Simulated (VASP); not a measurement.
Write the native input for VASP 6.6.1 that does the following.

| Quantity | Value |
| --- | --- |
| Task | single point |
| Functional | PBE |
| Potentials or basis | VASP PAW PBE potentials, release 64 (Co, C, N) |
| Cutoff | 520 eV |
| k mesh | 4 × 6 × 1 |
| Occupations | tetrahedron |
| Spin | no spin polarisation |
| Dipole correction | no |
| Further INCAR settings | ALGO = Fast; EDIFF = 1e-07; NBANDS = 16; ISYM = 0 |

The structure of CoCN lies in POSCAR:

```
CoCN
1.0
    1.4019882300      0.8094382820      3.6070378002
   -1.4019882300      0.8094382820      3.6070378002
    0.0000000000     -1.6188765640      3.6070378002
Co C N
1 1 1
Direct
    1.7374950000      1.9354950000      1.8854950000
    1.2951223300      1.4931223300      1.4431223300
    1.1781660000      1.3761660000      1.3261660000
```

The cell comes from a database or a generator and needn't be the stable form of this composition.

One way to write it, as run:

INCAR

```
PREC     = Accurate       # precision mode
ENCUT    = 520            # plane-wave cutoff, eV
EDIFF    = 1E-7           # SCF threshold, eV
ISMEAR   = -5             # smearing method
SIGMA    = 0.1            # smearing width, eV
LREAL    = False          # projectors in reciprocal space
LASPH    = True           # aspherical terms in the spheres
NELM     = 100            # most SCF steps
ALGO     = Fast           # electronic algorithm
ISIF     = 2              # what is computed and relaxed
LWAVE    = False          # write WAVECAR
LCHARG   = False          # write CHGCAR
GGA      = PE             # functional
NBANDS   = 16             # bands
ISYM     = 0
```

KPOINTS

```
regular mesh
0
Gamma
  4 6 1
```

Potentials or basis: VASP PAW PBE potentials, release 64 (Co, C, N).

The run is started by

```console
$ cat potpaw_PBE.64/Co/POTCAR potpaw_PBE.64/C/POTCAR potpaw_PBE.64/N/POTCAR > POTCAR
$ mpirun -np 1 vasp_std > vasp.out
```

It gave:

```yaml
Pressure: 2.0 GPa
Largest_force: 0.786 eV/Å
Band_gap_on_the_k_mesh: none (metal or under the smearing width)
```

Caveat: the k mesh is coarse (spacing up to 2.65 Å⁻¹), so the values aren't converged; the run has no spin polarisation; tetrahedron occupations give inexact forces and stress in metals.

Wall time 20 s on 1 thread of Intel(R) Xeon(R) Platinum 8259CL CPU @ 2.50GHz (Skylake/Cascade Lake), with other jobs on the host, peak memory 0.16 GiB.
